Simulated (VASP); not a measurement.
FeAl (CsCl type): the bulk modulus from VASP (plane waves, PAW) at several levels of theory. Static lattice, third-order Birch-Murnaghan fit over five volumes. All runs are non-magnetic (no spin polarization), though common functionals such as PBE favour a ferromagnetic state that experiment doesn't find; the errors are those of the non-magnetic state.  The measured value holds thermal and zero-point effects that the static calculation lacks.

```json
[
 {"level": "LDA", "bulk modulus (GPa)": "208", "error against measurement": "+36.9 %"},
 {"level": "PBE", "bulk modulus (GPa)": "180", "error against measurement": "+18.7 %"},
 {"level": "PBEsol", "bulk modulus (GPa)": "194", "error against measurement": "+27.8 %"},
 {"level": "revPBE", "bulk modulus (GPa)": "173", "error against measurement": "+13.6 %"},
 {"level": "RPBE", "bulk modulus (GPa)": "170", "error against measurement": "+11.9 %"},
 {"level": "AM05", "bulk modulus (GPa)": "194", "error against measurement": "+27.7 %"},
 {"level": "PW91", "bulk modulus (GPa)": "181", "error against measurement": "+18.8 %"},
 {"level": "PBE-D3 (zero damping)", "bulk modulus (GPa)": "192", "error against measurement": "+26.0 %"},
 {"level": "PBE-D3(BJ)", "bulk modulus (GPa)": "194", "error against measurement": "+27.5 %"},
 {"level": "PBE-D4", "bulk modulus (GPa)": "194", "error against measurement": "+27.3 %"},
 {"level": "optB88-vdW", "bulk modulus (GPa)": "181", "error against measurement": "+19.1 %"},
 {"level": "optB86b-vdW", "bulk modulus (GPa)": "187", "error against measurement": "+22.7 %"},
 {"level": "vdW-DF2", "bulk modulus (GPa)": "162", "error against measurement": "+6.8 %"},
 {"level": "rev-vdW-DF2", "bulk modulus (GPa)": "186", "error against measurement": "+22.1 %"},
 {"level": "vdW-DF-cx", "bulk modulus (GPa)": "190", "error against measurement": "+24.9 %"},
 {"level": "TPSS", "bulk modulus (GPa)": "192", "error against measurement": "+26.2 %"},
 {"level": "revTPSS", "bulk modulus (GPa)": "197", "error against measurement": "+29.5 %"},
 {"level": "MS2", "bulk modulus (GPa)": "191", "error against measurement": "+25.7 %"},
 {"level": "SCAN", "bulk modulus (GPa)": "205", "error against measurement": "+35.0 %"},
 {"level": "r2SCAN", "bulk modulus (GPa)": "198", "error against measurement": "+30.4 %"},
 {"level": "r2SCAN+rVV10", "bulk modulus (GPa)": "201", "error against measurement": "+32.2 %"}
]
```

Measured: 152 GPa (as given by Yamada et al., (2019), arXiv:1910.09660).

The cell of the LDA run:

Space group Pm-3m (No. 221); a = 2.814 Å, b = 2.814 Å, c = 2.814 Å, α = 90.00°, β = 90.00°, γ = 90.00°

```json
[
 {"atom": "Al", "site": "1b", "symmetry": "m-3m", "x": "0.5000", "y": "0.5000", "z": "0.5000"},
 {"atom": "Fe", "site": "1a", "symmetry": "m-3m", "x": "0.0000", "y": "0.0000", "z": "0.0000"}
]
```

Only levels that ran to the end are used. Left out are those held back, those with too coarse a band path, GW runs whose mesh misses a band edge, hybrids' fits of cells that aren't cubic and levels without matching references; a question may draw on a part of the rest.

The compound is FeAl in the CsCl type structure.
